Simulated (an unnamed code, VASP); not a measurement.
Two plane-wave programs on Al12H35I (a cell with a defect)

```
Al I H
1.0
     0.00000    7.35553    5.77509
     5.38062    0.00000    5.77509
     5.38062    7.35553    0.00000
Al I H
12 1 35
Direct
  0.25000 0.25000 0.75000
  0.75000 0.75000 0.25000
  0.00000 0.00000 0.50000
  0.50000 0.50000 0.00000
  0.64872 0.35128 0.43614
  0.14872 0.85128 0.93614
  0.35128 0.64872 0.56386
  0.85128 0.14872 0.06386
  0.31386 0.18614 0.10128
  0.81386 0.68614 0.60128
  0.18614 0.31386 0.39872
  0.68614 0.81386 0.89872
  0.50000 0.00000 0.00000
  0.00000 0.50000 0.50000
  0.75000 0.25000 0.25000
  0.25000 0.75000 0.75000
  0.81215 0.49665 0.26555
  0.31215 0.99665 0.76555
  0.49665 0.81215 0.42565
  0.99665 0.31215 0.92565
  0.17565 0.01555 0.24665
  0.67565 0.51555 0.74665
  0.01555 0.17565 0.56215
  0.51555 0.67565 0.06215
  0.68785 0.00335 0.23445
  0.18785 0.50335 0.73445
  0.00335 0.68785 0.07435
  0.50335 0.18785 0.57435
  0.32435 0.48445 0.25335
  0.82435 0.98445 0.75335
  0.48445 0.32435 0.93785
  0.98445 0.82435 0.43785
  0.01830 0.98170 0.11190
  0.51830 0.48170 0.61190
  0.98170 0.01830 0.88810
  0.48170 0.51830 0.38810
  0.13810 0.36190 0.23170
  0.63810 0.86190 0.73170
  0.36190 0.13810 0.26830
  0.86190 0.63810 0.76830
  0.82625 0.17375 0.45125
  0.32625 0.67375 0.95125
  0.17375 0.82625 0.54875
  0.67375 0.32625 0.04875
  0.29875 0.20125 0.92375
  0.79875 0.70125 0.42375
  0.20125 0.29875 0.57625
  0.70125 0.79875 0.07625
```

Alike in both runs: task electric field gradients; functional PBE; k mesh 3 × 3 × 3; occupations fermi-dirac, width 0.01 eV; no spin polarisation.

|  | VASP | unnamed code |
| --- | --- | --- |
| version | VASP 6.6.1 | unnamed code |
| potentials or method | VASP PAW PBE potentials, release 64 (Al, I, H) | plane-wave PAW, scalar-relativistic |
| plane-wave cutoff (eV) | 520 | 420 |
| valence electrons in the cell | 78 | 88 |

```tsv
	VASP	unnamed code	unnamed code less VASP
gap on the k mesh at the Fermi level (eV)	2.60	2.62	+0.022
pressure (GPa)	20.2	20.9	+0.62
largest component of the traceless stress (GPa)	26.55	27.27	+0.716
rms of the force components (eV/Å)	5.157	5.292	+0.1349
Vzz of the field gradient on the site that differs most (V/Å²)	-746.2	-585.2	+161.02
```

Atom by atom the forces differ by 0.136 eV/Å (rms over components). The two sets of potentials don't hold the same shells in valence. The unnamed code warned: «efg_cores_unanswered».

Caveats: so large a pressure means that the cell lies far from this level's equilibrium, or that cutoff or potentials fall short (VASP); spin-orbit coupling is left out, which moves the levels of the heavy elements. PBE gaps usually lie below the measured ones, often by a third to a half.

Cost of the runs:

|  | VASP | unnamed code |
| --- | --- | --- |
| wall time | not given | 46 s |
| run on | 1 core | 1 thread |
| processor | Intel Xeon Platinum 8488C (Sapphire Rapids) | Arm Neoverse V2 |
| launch command | `mpirun -np 1 vasp_std > vasp.out` | `dft run input.yaml --threads 1 --pin off --max-ram 3072MiB --backend cpu --events-out ev --progress --plain --runs-dir out` |

Each time is that of a single run on a host shared with other jobs, which can slow it. A time includes anything else that the run computed. The unnamed code was a development build. These times show the scale of the cost.
